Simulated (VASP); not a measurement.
# Li (R-3m) in VASP: single point with LDA

Aim: the single point of Li with LDA.

All numbers are computed with VASP 6.6.1; they aren't measurements. Logs are shortened: lines on timing, memory, paths and dates and some standing lists are left out, and cuts for length are marked.

### 1 The structure

The structure is trigonal, space group R-3m (No. 166). Conventional cell: a = 3.101 Å, b = 3.101 Å, c = 22.765 Å, α = 90.00°, β = 90.00°, γ = 120.00°. Li (site symmetry -3m) is surrounded by 12 Li at 3.10 Å. Li (site symmetry 3m) has 12 Li at 3.09 to 3.10 Å as nearest neighbours.

This isn't the form of Li at room conditions, which is bcc.

### 2 Single point, LDA

File INCAR:

```
SYSTEM = Li
  PREC = Accurate
  ENCUT = 520
  EDIFF = 1E-6
  ISMEAR = 0
  SIGMA = 0.1
  LREAL = .False.
  LASPH = .True.
  NELM = 100
  ALGO = Normal
  ISIF = 2
  LWAVE = .False.
  LCHARG = .False.
  NBANDS = 12
```

File KPOINTS:

```
Automatic mesh
0
Gamma
  6 6 6
  0 0 0
```

File POSCAR:

```
Li
1.0
    1.5505000000      0.8951815900      7.5883000000
   -1.5505000000      0.8951815900      7.5883000000
    0.0000000000     -1.7903631800      7.5883000000
Li
3
Direct
    0.0000000000      0.0000000000      0.0000000000
    0.2220000000      0.2220000000      0.2220000000
    0.7780000000      0.7780000000      0.7780000000
```

Potentials or basis: VASP PAW LDA potentials, release 64 (Li_sv).

Run with:

```console
$ cat potpaw_LDA.64/Li_sv/POTCAR > POTCAR
$ mpirun -np 1 vasp_std > vasp.out
```

OUTCAR:

```text
SYSTEM = Li
   PREC = Accurate
   ENCUT = 520
   EDIFF = 1E-6
   ISMEAR = 0
   LREAL = .False.
   LASPH = .True.
   NELM = 100
   ISIF = 2

 ion  position               nearest neighbor table
   1  0.000  0.000  0.000-
   2  0.222  0.222  0.222-
   3  0.778  0.778  0.778-

  LATTYP: Found a trigonal (rhomboedric) cell.
 ALAT       =     7.7966465368
 COS(alpha) =     0.9209033949

  Lattice vectors:

 A1 = (   1.5505000000,   0.8951815900,   7.5883000000)
 A2 = (  -1.5505000000,   0.8951815900,   7.5883000000)
 A3 = (   0.0000000000,  -1.7903631800,   7.5883000000)

Analysis of symmetry for initial positions (statically):
=====================================================================
 Subroutine PRICEL returns:
 Original cell was already a primitive cell.

 Routine SETGRP: Setting up the symmetry group for a
 trigonal (rhombohedral) supercell.

 Subroutine GETGRP returns: Found 12 space group operations
 (whereof 12 operations were pure point group operations)
 out of a pool of 12 trial point group operations.

The static configuration has the point symmetry D_3d.

Analysis of symmetry for dynamics (positions and initial velocities):
=====================================================================
 Subroutine PRICEL returns:
 Original cell was already a primitive cell.

 Routine SETGRP: Setting up the symmetry group for a
 trigonal (rhombohedral) supercell.

 Subroutine GETGRP returns: Found 12 space group operations
 (whereof 12 operations were pure point group operations)
 out of a pool of 12 trial point group operations.

The dynamic configuration has the point symmetry D_3d.

 Subroutine INISYM returns: Found 12 space group operations
 (whereof 12 operations are pure point group operations),
 and found     1 'primitive' translations

----------------------------------------------------------------------------------------

                                     Primitive cell

  volume of cell :      63.1944

  direct lattice vectors                    reciprocal lattice vectors
     1.550500000  0.895181590  7.588300000     0.322476620  0.186181964  0.043927274
    -1.550500000  0.895181590  7.588300000    -0.322476620  0.186181964  0.043927274
     0.000000000 -1.790363180  7.588300000     0.000000000 -0.372363928  0.043927274

  length of vectors
     7.796646537  7.796646537  7.796646536     0.374945996  0.374945996  0.374945997

  position of ions in fractional coordinates (direct lattice)
     0.000000000  0.000000000  0.000000000
     0.222000000  0.222000000  0.222000000
     0.778000000  0.778000000  0.778000000

  ion indices of the primitive-cell ions
   primitive index   ion index
                 1           1
                 2           2
                 3           3

----------------------------------------------------------------------------------------

 KPOINTS: Automatic mesh

Automatic generation of k-mesh.
 Grid dimensions read from file:
 generate k-points for:    6    6    6

 Generating k-lattice:

  Cartesian coordinates                     Fractional coordinates (reciprocal lattice)
     0.053746103  0.031030327  0.007321212     0.166666667  0.000000000 -0.000000000
    -0.053746103  0.031030327  0.007321212     0.000000000  0.166666667 -0.000000000
     0.000000000 -0.062060655  0.007321212    -0.000000000 -0.000000000  0.166666667

  Length of vectors
     0.062490999  0.062490999  0.062490999

  Shift w.r.t. Gamma in fractional coordinates (k-lattice)
     0.000000000  0.000000000  0.000000000

 Subroutine IBZKPT returns following result:
 ===========================================

 Found     32 irreducible k-points:

 Following reciprocal coordinates:
            Coordinates               Weight
  0.000000  0.000000  0.000000      1.000000
  0.166667 -0.000000  0.000000      6.000000
  0.333333  0.000000  0.000000      6.000000
  0.500000 -0.000000  0.000000      3.000000
  0.166667  0.166667  0.000000      6.000000
  0.333333  0.166667  0.000000     12.000000
[... 16 lines left out ...]
  0.500000  0.500000  0.166667      6.000000
 -0.333333  0.500000  0.166667     12.000000
 [... further k-points ...]
   k-points           NKPTS =     32   k-points in BZ     NKDIM =     32   number of bands    NBANDS=     12
   number of dos      NEDOS =    301   number of ions     NIONS =      3
   total plane-waves  NPLWV = 216000
   dimension x,y,z NGX =    60 NGY =   60 NGZ =   60
   dimension x,y,z NGXF=   120 NGYF=  120 NGZF=  120
   ions per type =               3
   NGX,Y,Z   is equivalent  to a cutoff of  12.79, 12.79, 12.79 a.u.
   NGXF,Y,Z  is equivalent  to a cutoff of  25.59, 25.59, 25.59 a.u.
 SYSTEM =  Li
   PREC   = accura    normal or accurate (medium, high low for compatibility)
   ISTART =      0    job   : 0-new  1-cont  2-samecut
   ICHARG =      2    charge: 1-file 2-atom 10-const
   ISPIN  =      1    spin polarized calculation?
   LNONCOLLINEAR =      F non collinear calculations
   LSORBIT =      F    spin-orbit coupling
   LASPH  =      T    aspherical Exc in radial PAW
   ENCUT  =  520.0 eV  38.22 Ry    6.18 a.u.  14.50 14.50 14.50*2*pi/ulx,y,z
   NELM   =    100;   NELMIN=  2; NELMDL= -5     # of ELM steps
   EDIFF  = 0.1E-05   stopping-criterion for ELM
   LREAL  =      F    real-space projection
   EDIFFG = 0.1E-04   stopping-criterion for IOM
   NSW    =      0    number of steps for IOM
   IBRION =     -1    ionic relax: 0-MD 1-quasi-New 2-CG
   NFREE  =      0    steps in history (QN), initial steepest desc. (CG)
   ISIF   =      2    stress and relaxation
   ISYM   =      2    0-nonsym 1-usesym 2-fastsym
   POTIM  = 0.5000    time-step for ionic-motion
   TEBEG  =    0.0;   TEEND  =   0.0 temperature during run
   PSTRESS=    0.0 pullay stress
   NELECT =       9.0000    total number of electrons
   NUPDOWN=      -1.0000    fix difference up-down
   EMIN   =  10.00;   EMAX   =-10.00  energy-range for DOS
   EFERMI =   0.00;   METHOD = LEGACY
   ISMEAR =     0;   SIGMA  =   0.10  broadening in eV -4-tet -1-fermi 0-gaus
   EFERMI_NEDOS =   21; number of points for ismear=-14 and -15
   IALGO  =     38    algorithm
   IMIX   =      4    mixing-type and parameters
     AMIX     =   0.40;   BMIX     =  1.00
     AMIX_MAG =   1.60;   BMIX_MAG =  1.00
  volume/ion in A,a.u.               =      21.06       142.15
  Fermi-wavevector in a.u.,A,eV,Ry     =   0.854928  1.615579  9.944520  0.730902
  Thomas-Fermi vector in A             =   1.971599
   LORBIT       =      0    0 simple, 1 ext, 2 COOP (PROOUT), +10 PAW based schemes
   GGA     = CA    functional components
   LHFCALC =     F    Hartree Fock is set to
   AEXX    =    0.0000 exact exchange contribution
   IVDW    =     0    specifies the selected vdW correction
   LEPSILON=     F    determine dielectric tensor
   LRPA    =     F    only Hartree local field effects (RPA)
 non-spin polarized calculation
 Gauss-broadening in eV      SIGMA  =   0.10
  energy-cutoff  :      520.00
  volume of cell :       63.19
 maximum number of plane-waves:      1718
 NGX is ok and might be reduce to    60
   NGX = 29   NGY = 29   NGZ = 29

 number of electron       9.0000011 magnetization

 Free energy of the ion-electron system (eV)
  ---------------------------------------------------
  ext. energy  EPLUGINS =         0.00000000
  ---------------------------------------------------
  free energy    TOTEN  =        -6.08107357 eV

  energy without entropy =       -6.07157225  energy(sigma->0) =       -6.07632291

 E-fermi :   0.4326     XC(G=0):  -7.0476

 val. band max:        0.4124329769   @ k =  -0.3333   0.5000   0.1667
 cond. band min:       0.4398079129   @ k =   0.5000  -0.0000   0.0000
 fundamental gap:      0.0273749360
 Fermi energy:         0.4325770428

 k-point     1 :       0.0000    0.0000    0.0000
  band No.  band energies     occupation
      1     -45.2062      2.00000
      2     -45.1913      2.00000
      3     -45.1853      2.00000
      4      -2.9530      2.00000
      5      -1.0501      2.00000
      6      -1.0500      2.00000
      7       6.0073      0.00000
      8       6.0350      0.00000
      9      12.7601      0.00000
     10      12.7601      0.00000
     11      12.8834      0.00000
     12      12.8834      0.00000

 k-point     2 :       0.1667   -0.0000    0.0000
  band No.  band energies     occupation
      1     -45.2027      2.00000
      2     -45.1886      2.00000
      3     -45.1830      2.00000
      4      -2.5188      2.00000
      5      -0.7985      2.00000
      6      -0.3808      2.00000
      7       5.7700      0.00000
      8       6.7117      0.00000
      9       9.6284      0.00000
     10      10.5799      0.00000
     11      11.0314      0.00000
     12      11.4888      0.00000

 k-point     3 :       0.3333    0.0000    0.0000
  band No.  band energies     occupation
      1     -45.1957      2.00000
      2     -45.1829      2.00000
      3     -45.1786      2.00000
      4      -1.2224      2.00000
      5       0.2873      1.96005
      6       1.1286      0.00000
      7       4.6353      0.00000
      8       6.0004      0.00000
      9       7.6044      0.00000
     10       7.9555      0.00000
     11       9.1958      0.00000
     12       9.6002      0.00000

 k-point     4 :       0.5000   -0.0000    0.0000
  band No.  band energies     occupation
      1     -45.1922      2.00000
      2     -45.1796      2.00000
      3     -45.1770      2.00000
      4       0.4398      0.91855
      5       1.2962      0.00000
      6       1.5012      0.00000
      7       4.1401      0.00000
      8       4.2369      0.00000
      9       4.8615      0.00000
     10       8.6671      0.00000
     11       9.1847      0.00000
     12       9.1966      0.00000

 k-point     5 :       0.1667    0.1667    0.0000
  band No.  band energies     occupation
      1     -45.2026      2.00000
      2     -45.1888      2.00000
      3     -45.1827      2.00000
      4      -2.5006      2.00000
      5      -0.9932      2.00000
      6      -0.1614      2.00000
      7       5.3875      0.00000
      8       7.1106      0.00000
      9       9.8445      0.00000
     10      10.2060      0.00000
     11      10.7953      0.00000
     12      11.9753      0.00000
[... 228 lines left out ...]
      1     -45.1922      2.00000
      2     -45.1798      2.00000
      3     -45.1767      2.00000
      4       0.2838      1.96468
      5       0.7306      0.00003
      6       2.6682      0.00000
      7       4.1384      0.00000
      8       5.1539      0.00000
      9       5.4997      0.00000
     10       5.6250      0.00000
     11       7.8204      0.00000
     12       8.6203      0.00000

 k-point    22 :      -0.1667    0.3333    0.1667
  band No.  band energies     occupation
      1     -45.1922      2.00000
      2     -45.1796      2.00000
      3     -45.1769      2.00000
      4       0.0638      2.00000
      5       1.3660      0.00000
      6       2.1142      0.00000
      7       4.0783      0.00000
      8       4.3276      0.00000
      9       5.9947      0.00000
     10       6.9755      0.00000
     11       7.8173      0.00000
     12       8.5406      0.00000

 k-point    23 :       0.5000    0.5000    0.1667
  band No.  band energies     occupation
      1     -45.1955      2.00000
      2     -45.1837      2.00000
      3     -45.1780      2.00000
      4      -0.9443      2.00000
      5      -0.5356      2.00000
      6       2.3558      0.00000
      7       3.7505      0.00000
      8       5.9569      0.00000
      9       6.6281      0.00000
     10       8.6350      0.00000
     11       9.1331      0.00000
     12      10.9116      0.00000

 k-point    24 :      -0.3333    0.5000    0.1667
  band No.  band energies     occupation
      1     -45.1922      2.00000
      2     -45.1798      2.00000
      3     -45.1767      2.00000
      4       0.4124      1.22426
      5       0.5556      0.08190
      6       2.7420      0.00000
      7       4.3317      0.00000
      8       4.7841      0.00000
      9       5.2124      0.00000
     10       6.1541      0.00000
     11       7.9489      0.00000
     12       8.6595      0.00000

 [... further k-points ...]
[... 5 lines left out ...]
  --------------------------------------------------------------------------------------
  -------------------------------------------------------------------------------------
  Total       -0.4692323     -0.4692323     -0.6430363      0.0000000     -0.0000000      0.0000000
  in kB      -11.8965163    -11.8965163    -16.3029952      0.0000000     -0.0000000      0.0000000
  external PRESSURE =     -13.3653426 kB  Pullay stress =       0.0000000 kB

 VOLUME and BASIS-vectors are now :
 -----------------------------------------------------------------------------
  energy-cutoff  :      520.00
  volume of cell :       63.19
      direct lattice vectors                 reciprocal lattice vectors
     1.550500000  0.895181590  7.588300000     0.322476620  0.186181964  0.043927274
    -1.550500000  0.895181590  7.588300000    -0.322476620  0.186181964  0.043927274
     0.000000000 -1.790363180  7.588300000     0.000000000 -0.372363928  0.043927274

 POSITION                                       TOTAL-FORCE (eV/Angst)
 -----------------------------------------------------------------------------------
      0.00000      0.00000      0.00000         0.000000     -0.000000      0.000000
      0.00000      0.00000      5.05381        -0.000000      0.000000      0.005477
      0.00000      0.00000     17.71109        -0.000000     -0.000000     -0.005477
 -----------------------------------------------------------------------------------
    total drift:                               -0.000000     -0.000000      0.000000

  FREE ENERGIE OF THE ION-ELECTRON SYSTEM (eV)
  ---------------------------------------------------
  free  energy   TOTEN  =        -6.0810735694 eV

  energy  without entropy=       -6.0715722481  energy(sigma->0) =       -6.07632291
```

It took 40 s on 1 thread of Intel Xeon 6975P-C (Granite Rapids), shared host; peak memory 0.32 GiB.

What came out:

```yaml
Free_energy: -6.0811 eV
Largest_force: 0.005 eV/Å
Band_gap_on_the_k_mesh: none (metal or under the smearing width)
```

Forces in eV/Å, atoms in the order of the input:
```
Li   0.000  0.000  0.000
Li   0.000  0.000  0.005
Li   0.000  0.000 -0.005
```

Levels at points of the mesh, in eV from the Fermi level:
| k point | band 3 | band 4 | band 5 | band 6 | band 7 | band 8 |
| --- | --- | --- | --- | --- | --- | --- |
| (0.00, 0.00, 0.00) | -45.62 | -3.39 | -1.48 | -1.48 | 5.57 | 5.60 |
| (0.50, 0.00, 0.00) | -45.61 | 0.01 | 0.86 | 1.07 | 3.71 | 3.80 |
| (0.50, 0.50, 0.00) | -45.61 | 0.29 | 0.38 | 1.19 | 3.20 | 4.35 |
| (0.50, 0.50, 0.50) | -45.62 | -2.90 | -2.90 | 0.06 | 2.91 | 10.22 |

Caveat: the k mesh is coarse (spacing up to 0.39 Å⁻¹), so the values aren't converged; the cutoff is under 1.25 times the usual one of these potentials, so pressure, stress and relaxed cells hold a basis-set (Pulay) error.
